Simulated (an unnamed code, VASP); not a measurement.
**Cross-check of AlN between VASP and the unnamed code**

Aim: how closely do two programs agree when they are given the same cell, functional and k mesh? The cell is taken from a series of runs on this material, whose earlier steps may have relaxed, scaled, displaced or heated it; both programs get it as it stands.

Calculated with the unnamed code; plane waves, with VASP 6.6.1 beside it; HSE06 with D3(BJ).

### Step 1. Set-up

The structure is cubic, space group F-43m (No. 216). The conventional cell has a = 4.366 Å, b = 4.366 Å, c = 4.366 Å, α = 90.00°, β = 90.00°, γ = 90.00°. Nearest to Al lie 4 N at 1.89 Å. Nearest to N lie 4 Al at 1.89 Å. Farther neighbours and most contacts between anions are not listed.

### Step 2. VASP: single point, HSE06 with D3(BJ)

A single point takes one fixed geometry, so differences don't come from the geometry; what else differs is listed under the comparison.

Lines of VASP's logs that name or quote its potential files are left out.

The run reads the wave functions of an earlier VASP run, which isn't shown here.

INCAR reads:

```
SYSTEM = AlN
PREC = Accurate
ENCUT = 520
EDIFF = 1E-06
NELM = 100
ISMEAR = 0
SIGMA = 0.01
LREAL = .FALSE.
ALGO = Normal
LHFCALC = .TRUE.
AEXX = 0.25
GGA = PE
HFSCREEN = 0.208
IVDW = 12
VDW_S6 = 1
VDW_S8 = 2.31
VDW_A1 = 0.383
VDW_A2 = 5.685
LASPH = .TRUE.
NBANDS = 10
PRECFOCK = Fast
LORBIT = 11
LWAVE = .FALSE.
LCHARG = .FALSE.
KPAR = 8
ISIF = 2
```

POSCAR reads:

```
AlN
1.0
    0.0000000000      2.1831820432      2.1831820432
    2.1831820432      0.0000000000      2.1831820432
    2.1831820432      2.1831820432      0.0000000000
Al N
1 1
Direct
    0.0000000000      0.0000000000      0.0000000000
    0.7500000000      0.7500000000      0.7500000000
```

KPOINTS reads:

```
Automatic mesh
0
Gamma
6 6 6
0 0 0
```

Potentials, in the order of the species: Al and N (PBE family, release 64).

Run with:

```sh
> mpirun -np 8 vasp_std
```

Numbers of over 12 decimals in the logs are rounded to 6 here.

The log of the run:

```text
[banner, memory and clock lines left out]
running    8 mpi-ranks, on    1 nodes
 distrk:  each k-point on    1 cores,    8 groups
 distr:  one band on    1 cores,    1 groups

 POSCAR found type information on POSCAR AlN
 POSCAR found :  2 types and       2 ions
|                                                                             |
|           W    W    AA    RRRRR   N    N  II  N    N   GGGG   !!!           |
|           W    W   A  A   R    R  NN   N  II  NN   N  G    G  !!!           |
|           W    W  A    A  R    R  N N  N  II  N N  N  G       !!!           |
|           W WW W  AAAAAA  RRRRR   N  N N  II  N  N N  G  GGG   !            |
|           WW  WW  A    A  R   R   N   NN  II  N   NN  G    G                |
|           W    W  A    A  R    R  N    N  II  N    N   GGGG   !!!           |
|                                                                             |
|     For optimal performance we recommend to set                             |
|       NCORE = 2 up to number-of-cores-per-socket                            |
|     NCORE specifies how many cores store one orbital (NPAR=cpu/NCORE).      |
|     This setting can greatly improve the performance of VASP for DFT.       |
|     The default, NCORE=1 might be grossly inefficient on modern             |
|     multi-core architectures or massively parallel machines. Do your        |
|     Unfortunately you need to use the default for GW and RPA                |
|     calculations (for HF NCORE is supported but not extensively tested      |
|     yet).                                                                   |
|                                                                             |

 LDA part: xc-table for (Slater+PW92), standard interpolation
 found WAVECAR, reading the header
 POSCAR, INCAR and KPOINTS ok, starting setup
 FFT: planning ... GRIDC
 FFT: planning ... GRID_SOFT
 FFT: planning ... GRID
 reading WAVECAR
 the WAVECAR file was read successfully
 initial charge from wavefunction
 entering main loop
       N       E                     dE             d eps       ncg     rms          rms(c)
DAV:   1    -0.173926576695E+02   -0.17393E+02   -0.56027E-01   366   0.473E+00    0.883E+00
DAV:   2    -0.173954932273E+02   -0.28356E-02   -0.78005E-03   342   0.781E-01    0.570E+00
DAV:   3    -0.173949062513E+02    0.58698E-03   -0.18981E-04   352   0.120E-01    0.355E+00
DAV:   4    -0.173946839796E+02    0.22227E-03   -0.52352E-05   384   0.563E-02    0.208E+00
DAV:   5    -0.173946100678E+02    0.73912E-04   -0.19109E-05   456   0.350E-02    0.120E+00
DAV:   6    -0.173945847373E+02    0.25330E-04   -0.62822E-06   390   0.219E-02    0.696E-01
DAV:   7    -0.173945766573E+02    0.80799E-05   -0.21716E-06   322   0.129E-02    0.402E-01
DAV:   8    -0.173945739414E+02    0.27159E-05   -0.72963E-07   172   0.791E-03    0.236E-01
DAV:   9    -0.173945732876E+02    0.65376E-06   -0.35924E-07   174   0.546E-03
   1 F= -.18006849E+02 E0= -.18006849E+02  d E =-.543265E-12
```

From OUTCAR (step 2):

```text
ion  position               nearest neighbor table
   1  0.000  0.000  0.000-   2 1.89   2 1.89   2 1.89   2 1.89
   2  0.750  0.750  0.750-   1 1.89   1 1.89   1 1.89   1 1.89

  LATTYP: Found a face centered cubic cell.
 ALAT       =     4.3663640864

 Subroutine GETGRP returns: Found 24 space group operations
 (whereof 24 operations were pure point group operations)

The static configuration has the point symmetry T_d .

 Found     16 irreducible k-points:

   k-points           NKPTS =     16   k-points in BZ     NKDIM =    216   number of bands    NBANDS=     10

   dimension x,y,z NGX =    24 NGY =   24 NGZ =   24
   dimension x,y,z NGXF=    48 NGYF=   48 NGZF=   48

   ENCUT  =  520.0 eV  38.22 Ry    6.18 a.u.   5.74  5.74  5.74*2*pi/ulx,y,z

   NELECT =       8.0000    total number of electrons

 k-points in reciprocal lattice and weights: Automatic mesh
   0.00000000  0.00000000  0.00000000       0.005
   0.16666667  0.00000000  0.00000000       0.037
   0.33333333  0.00000000  0.00000000       0.037
   0.50000000  0.00000000  0.00000000       0.019
   0.16666667  0.16666667  0.00000000       0.028
   0.33333333  0.16666667  0.00000000       0.111
   0.50000000  0.16666667  0.00000000       0.111
  -0.33333333  0.16666667  0.00000000       0.111
  -0.16666667  0.16666667  0.00000000       0.056
[...]
-0.33333333  0.33333333  0.16666667       0.111
  -0.33333333  0.50000000  0.16666667       0.056

  exchange ACFDT corr.  =         0.00000000  see jH, gK, PRB 81, 115126

 average (electrostatic) potential at core
       1 -67.6547       2 -54.8811

 E-fermi :   5.0993

 k-point     1 :       0.0000    0.0000    0.0000
  band No.  band energies     occupation
      1     -11.4273      2.00000
      2       5.0560      2.00000
      3       5.0560      2.00000
      4       5.0560      2.00000
      5      10.6183      0.00000
      6      19.3070      0.00000
      7      19.3070      0.00000
      8      19.3070      0.00000
      9      24.6611      0.00000
    ...

 k-point     2 :       0.1667    0.0000    0.0000
  band No.  band energies     occupation
      1     -11.0007      2.00000
      2       3.0870      2.00000
      3       4.9093      2.00000
      4       4.9093      2.00000
      5      12.1059      0.00000
      6      18.4042      0.00000
      7      19.5015      0.00000
      8      19.5015      0.00000
      9      22.7401      0.00000
    ...

 k-point     3 :       0.3333    0.0000    0.0000
  band No.  band energies     occupation
      1      -9.9459      2.00000
      2       0.1281      2.00000
      3       4.6430      2.00000
      4       4.6430      2.00000
      5      13.5820      0.00000
      6      17.2081      0.00000
      7      18.4394      0.00000
      8      18.4394      0.00000
      9      24.2306      0.00000
    ...

 Edisp (eV)   -0.61228

  Total      -0.66517    -0.66517    -0.66517     0.00000     0.00000     0.00000
  in kB     -51.20862   -51.20862   -51.20862     0.00000     0.00000     0.00000
  external pressure =      -51.21 kB  Pullay stress =        0.00 kB

  energy-cutoff  :      520.00
  volume of cell :       20.81
      direct lattice vectors                 reciprocal lattice vectors
     0.000000000  2.183182043  2.183182043    -0.229023503  0.229023503  0.229023503
     2.183182043  0.000000000  2.183182043     0.229023503 -0.229023503  0.229023503
     2.183182043  2.183182043  0.000000000     0.229023503  0.229023503 -0.229023503

 POSITION                                       TOTAL-FORCE (eV/Angst)
 -----------------------------------------------------------------------------------
      0.00000      0.00000      0.00000         0.000000      0.000000      0.000000
      3.27477      3.27477      3.27477        -0.000000     -0.000000     -0.000000
 -----------------------------------------------------------------------------------
    total drift:                               -0.000002     -0.000000     -0.000000

  FREE ENERGIE OF THE ION-ELECTRON SYSTEM (eV)
  ---------------------------------------------------
  free  energy   TOTEN  =       -18.0068488788 eV

  energy  without entropy=      -18.0068488788  energy(sigma->0) =      -18.00684888

 total charge
# of ion       s       p       d       tot
------------------------------------------
    1        0.423   0.463   0.000   0.885
    2        1.223   2.651   0.000   3.874
--------------------------------------------------
tot          1.646   3.114   0.000   4.760

[... 3 further parts left out ...]
```

The run ends at a pressure of -5.12 GPa.

### Step 3. The unnamed code: single point, HSE06 with D3(BJ)

Unnamed-code runs on PAW files that the input asks for by source.

The same cell, functional and mesh now go to the unnamed code, which takes its cutoff from its data sets.

input.yaml reads:

```yaml
crystal:
  lattice:
    - [0.0, 2.1831820432, 2.1831820432]
    - [2.1831820432, 0.0, 2.1831820432]
    - [2.1831820432, 2.1831820432, 0.0]
  atoms:
    - { symbol: Al, position: [0.0, 0.0, 0.0] }
    - { symbol: "N", position: [0.75, 0.75, 0.75] }
kpoints:
  mp_grid: { grid: [6, 6, 6] }
hamiltonian:
  xc: hse06
  pseudopotentials: { kind: paw, source: dft }
  dispersion: d3bj
scf:
  occupations: { method: fixed }
  n_extra_bands: 4
  convergence: { dr2_threshold: 1.0e-09 }
output:
  eigenvalues: true
```

Run with:

```sh
> dft run input.yaml --threads 8 --pin off --max-ram 18432MiB --backend cpu --events-out ev --progress --plain --runs-dir out
```

The log of the run:

```text
scf.n_extra_bands = 4 over 8 filled bands (N_el = 16.0): the run solves 12 bands
Engine: dft, aarch64-unknown-linux-gnu
Pseudopotentials: kind: paw
Pseudopotential: Al, paw, valence charge 11, recommended cutoff 900 eV (normal), Al.paw
Pseudopotential: N, paw, valence charge 5, recommended cutoff 870 eV (normal), N.paw
Functional definition: HSE06
  parameter a = 0.25
  parameter omega = 0.11/bohr
  exchange = pbe_x - a*pbe_x_sr(omega) + a*exact_x_sr(omega)
  correlation = pbe_c
davidson cushion auto → on  (no smearing: the cushion is to keep the highest requested band from converging to the state above it; pin scf.eigensolver.cushion to override)
Crystal: 2 atoms, lattice volume = 20.811 Å³
Basis set: ecut = 900 eV, 1243 PW (Γ)
Bands: 12, of which v1, the nominal top of the filled ones, is band 8 counted from 1 (7 counted from 0)
Symmetry: 24 space group operations
Space group: F-43m (ITA 216), of the structure as read, at distance tolerance 2.8e-5 Å
k-points: 16 of 216 (time reversal used)
Non-local potential: Al, projectors of the file, l = 0: 2, l = 1: 2, l = 2: 1
Non-local potential: N, projectors of the file, l = 0: 2, l = 1: 2, l = 2: 1, l = 3: 1
PAW form: soft (Blöchl's): semilocal exchange-correlation on the pseudo side does not see the compensation charge
PAW frozen core: Al, regenerated for the run's functional, and the local potential with it (the file was generated under x = pbe(κ = 0.804, μ = 0.219515), c = pbe(β = 0.066725))
PAW frozen core: N, regenerated for the run's functional, and the local potential with it (the file was generated under x = pbe(κ = 0.804, μ = 0.219515), c = pbe(β = 0.066725))
PAW one-centre angular grid: Al, 110 points (default); XC on 64 Gauss nodes
PAW one-centre angular grid: N, 194 points (default); XC on 64 Gauss nodes
Initial density: superposition of atomic densities (chi_scale 0.1, normalization cell, long waves kept (reshape's long-wave potential 0.00 eV rms))
Initial wavefunctions: pseudopotential atomic-orbital guess
Functional: x = pbe(κ = 0.804, μ = 0.219515), c = pbe(β = 0.066725), warm-up for x = pbe(κ = 0.804, μ = 0.219515) + 0.25 (exact − pbe) at short range (hse, ω = 0.207870 Å⁻¹), c = pbe(β = 0.066725); HSE06 as pw.x's `hse` composes it (authors' and Libxc's form: `xc: wpbeh`)
SCF iter   1: F=—  HF=-2819.238876 eV  |F-HF|=—  |Δ(HF+E_count)|=         —  Δρ=1.21e-1  dr2=3.32e0  ethr=1.00e-1  ⟨swp⟩=4.4  Hψ=617  notcnv=0
preconditioner: auto → none  [insulator: Δε(μ)=5.094 eV  Ē_g=16.273 eV  n_scr=8 (ndim 8)  ℏωp=23.0 eV  f_vac=0.000]
SCF iter   2: F=—  HF=-2818.490633 eV  |F-HF|=—  |Δ(HF+E_count)|=   7.48e-1  Δρ=6.10e-2  dr2=4.43e-1  ethr=2.07e-2  ⟨swp⟩=3.1  Hψ=523  notcnv=0
SCF iter   3: F=—  HF=-2818.384046 eV  |F-HF|=—  |Δ(HF+E_count)|=   1.07e-1  Δρ=2.02e-2  dr2=4.79e-2  ethr=2.77e-3  ⟨swp⟩=3.0  Hψ=488  notcnv=0
iter 4 solved again at ethr=6.92e-6 eV; its pass at ethr=2.99e-4 eV (dr2=1.11e-3 eV) is discarded
SCF iter   4: F=-2818.389130 eV  HF=-2818.388960 eV  |F-HF|=1.70e-4  |Δ(HF+E_count)|=   4.91e-3  Δρ=3.31e-3  dr2=1.10e-3  ethr=6.92e-6  ⟨swp⟩=3.1  Hψ=945  notcnv=0
SCF 1 stopped early in 4 iterations: F = -2818.389130 eV  dr2 = 1.10e-3
  greatest PAW one-centre occupation: 0.989 electrons in one spin orbital (limit 2), on the Al atom at site 0 (counted from 0), in its partial waves of l = 0
Initial density: handed on by an earlier stage of this run
Initial wavefunctions: those handed on with the density
Functional: x = pbe(κ = 0.804, μ = 0.219515) + 0.25 (exact − pbe) at short range (hse, ω = 0.207870 Å⁻¹), c = pbe(β = 0.066725); HSE06 as pw.x's `hse` composes it (authors' and Libxc's form: `xc: wpbeh`)
Exchange kernel: α = 0.2500, screened, ω = 0.2079 Å⁻¹, Wigner–Seitz truncation, v(0) = 1040.7866 eV·Å³, q-mesh 6×6×6, nearest image of the exchange supercell L = 18.52 Å, pair-density grid 18×18×18, without the augmentation charges, whose exchange is taken in its separable form by FFT convolution over the k-point mesh (sized by the pseudopotential files, 25×25×25 at the most), smooth part of the exact exchange by density-matrix convolution
Frozen-core exchange: fock
SCF iter   1: F=—  HF=-2818.852131 eV  |F-HF|=—  |Δ(HF+E_count)|=         —  Δρ=1.06e-2  dr2=1.08e-2  ethr=6.85e-5  ⟨swp⟩=4.5  Hψ=755  notcnv=0
preconditioner: auto → none  [insulator: Δε(μ)=4.544 eV  Ē_g=17.578 eV  n_scr=8 (ndim 8)  ℏωp=23.0 eV  f_vac=0.000]
SCF iter   2: F=—  HF=-2818.848944 eV  |F-HF|=—  |Δ(HF+E_count)|=   3.19e-3  Δρ=2.21e-3  dr2=8.10e-4  ethr=6.15e-5  ⟨swp⟩=2.0  Hψ=448  notcnv=0
SCF iter   3: F=—  HF=-2818.851941 eV  |F-HF|=—  |Δ(HF+E_count)|=   3.00e-3  Δρ=8.38e-4  dr2=8.48e-5  ethr=3.08e-6  ⟨swp⟩=3.0  Hψ=574  notcnv=0
SCF iter   4: F=—  HF=-2818.851919 eV  |F-HF|=—  |Δ(HF+E_count)|=   2.16e-5  Δρ=1.13e-4  dr2=3.74e-6  ethr=4.72e-7  ⟨swp⟩=2.0  Hψ=448  notcnv=0
SCF iter   5: F=-2818.851942 eV  HF=-2818.851942 eV  |F-HF|=1.16e-7  |Δ(HF+E_count)|=   2.24e-5  Δρ=4.37e-5  dr2=3.20e-7  ethr=7.46e-9  ⟨swp⟩=3.8  Hψ=645  notcnv=0  defer=1
SCF 2 stopped early in 5 iterations: F = -2818.851942 eV  dr2 = 3.20e-7
hybrid outer 1: dexx = +3.394e-3 eV, tail = 6.38e-6 eV
Exchange kernel: α = 0.2500, screened, ω = 0.2079 Å⁻¹, Wigner–Seitz truncation, v(0) = 1040.7866 eV·Å³, q-mesh 6×6×6, nearest image of the exchange supercell L = 18.52 Å, pair-density grid 18×18×18, without the augmentation charges, whose exchange is taken in its separable form by FFT convolution over the k-point mesh (sized by the pseudopotential files, 25×25×25 at the most), smooth part of the exact exchange by density-matrix convolution
Frozen-core exchange: fock
SCF iter   1: F=—  HF=-2818.851933 eV  |F-HF|=—  |Δ(HF+E_count)|=         —  Δρ=6.22e-5  dr2=3.16e-7  ethr=1.99e-7  ⟨swp⟩=2.9  Hψ=476  notcnv=0
preconditioner: auto → none  [insulator: Δε(μ)=4.548 eV  Ē_g=17.575 eV  n_scr=8 (ndim 8)  ℏωp=23.0 eV  f_vac=0.000]
iter 2 solved again at ethr=1.21e-10 eV; its pass at ethr=1.44e-9 eV (dr2=1.93e-8 eV) is discarded
SCF iter   2: F=—  HF=-2818.851932 eV  |F-HF|=—  |Δ(HF+E_count)|=   1.46e-7  Δρ=1.66e-5  dr2=2.64e-8  ethr=1.21e-10  ⟨swp⟩=2.0  Hψ=1085  notcnv=0
SCF iter   3: F=—  HF=-2818.851932 eV  |F-HF|=—  |Δ(HF+E_count)|=   4.47e-8  Δρ=5.00e-6  dr2=1.48e-9  ethr=1.21e-10  ⟨swp⟩=3.1  Hψ=618  notcnv=0
SCF iter   4: F=-2818.851932 eV  HF=-2818.851932 eV  |F-HF|=1.42e-10  |Δ(HF+E_count)|=  6.46e-10  Δρ=1.47e-6  dr2=9.49e-11  ethr=8.96e-12  ⟨swp⟩=3.0  Hψ=591  notcnv=0
SCF 3 converged in 4 iterations: F = -2818.851932 eV  dr2 = 9.49e-11
hybrid outer 2: dexx = +5.200e-8 eV, tail = 9.87e-10 eV, Δε = 1.41e-3 eV (about 2.57e-5 eV left of the loop's levels)
hybrid SCF converged: 2 outer / 9 inner (+4 warm-up), last move |dexx| = 5.20e-8 eV, tail = 9.87e-10 eV
Stability not checked: this state was not tested for a lower state beside it, because the functional holds exact exchange (a hybrid, or Hartree-Fock), whose exchange loop this test does not read (fock_operator; see scf.lower_state_search)
Free energy (F): -2818.851932 eV
Frozen-core exchange: fock
Harris-Foulkes:  -2818.851932 eV  (|F-HF|=1.42e-10)
Internal energy: -2818.851932 eV  (E = F + TS)
E sigma→0 (E₀):  -2818.851932 eV
Fermi energy:    7.682312 eV
--- Per-component energies (eV) ---
  E_band       = -524.384857
  E_kinetic    = 422.953600
  E_local      = -2537.344248  (includes V_loc(G=0)·N_el)
  E_nonlocal   = 373.789643
  E_hartree    = 753.409581
  E_xc         = -114.095578
  E_vxc        = -144.947125  (∫ρ·V_xc dr)
  E_exx        = -74.495706  (= α·E_x^exact, valence–valence)
  E_paw        = -393.166016  (= ΣΔE_a)
  E_vpaw       = 3.335488  (= ΣTr[D̂ρ^β])
  E_aug_tail   = 0.000065  (compensation charges beyond the density's cutoff)
  E_ewald      = -1249.232977
  E_disp       = -0.612395  (pairwise vdW)
  E_core_change = -0.057901  (= ΣΔE_core)
  E_smearing   = -0.000000  (= −TS)
  E_closure    = 0.000000  (closes the sum)
  Σ components = -2818.851932   (vs F -2818.851932, Δ=0.00e0)
--- Band table (eV; the first three rows and the last of 16) ---
  k-point 0: bands = [... 4 lower, -8.7771, 7.6823, 7.6823, 7.6823, 13.2575, 21.9714, 21.9714, 21.9714]
  k-point 1: bands = [... 4 lower, -8.3508, 5.7214, 7.5377, 7.5377, 14.7436, 21.0555, 22.1559, 22.1559]
  k-point 2: bands = [... 4 lower, -7.2983, 2.7737, 7.2751, 7.2751, 16.2237, 19.8383, 21.0668, 21.0668]
  k-point 15: bands = [... 4 lower, -5.8730, 3.0145, 4.6708, 5.0201, 14.2593, 19.6077, 22.5026, 22.7398]
```

Elapsed: 3.2 s, on 8 threads of Arm Neoverse V2, shared host; peak memory 1.7 GiB.

### Step 4. Comparison

Known differences besides the potentials themselves: exact exchange at q = 0 is treated differently, which shows on coarse meshes; VASP keeps PBE cores, the unnamed code makes them for the functional; fixed occupations in the unnamed code, narrow Gaussian smearing in VASP; the data sets hold 16 valence electrons in the unnamed code (on PAW files that the input asks for by source) and 8 in VASP; the cutoff is 900 eV in the unnamed code and 520 eV in VASP; VASP takes a coarser grid for exact exchange (PRECFOCK = Fast). Total energies have different zeros and are not compared.

Both answers:

| quantity | unnamed code | VASP | difference |
| --- | --- | --- | --- |
| gap on the k mesh (eV) | 4.548 | 4.555 | -0.007 |

A gap on the mesh is an upper bound, since the band edges may lie between its points.

### Step 5. What came out

* difference in gap on the k mesh (single point, HSE06 with D3(BJ)): -0.0067 eV

The difference in gap on the k mesh is -0.0067 eV (single point, HSE06 with D3(BJ)), within the 0.08 eV picked in this series as the mark of a large difference. The data sets hold unlike numbers of valence electrons (16 in the unnamed code and 8 in VASP), so part of the differences may come from the potentials. Such differences can come from data sets, numerical settings and the points named under the comparisons, not from the functional's error against experiment.

[Lines on the potential files, build, host, timing and source positions are cut from VASP's logs without a mark.]

[Logs are printed without paths, hosts, clocks, repeated set-up lines and the standing remarks that a program may print on its own settings, such as how far it seeks lower states.]

[Hosts, paths, dates, database ids (printed as entryN), source tags and the programs' standing remarks are cut or masked in the printed files.]

[VASP runs that did not converge can be left out without a line of their own.]
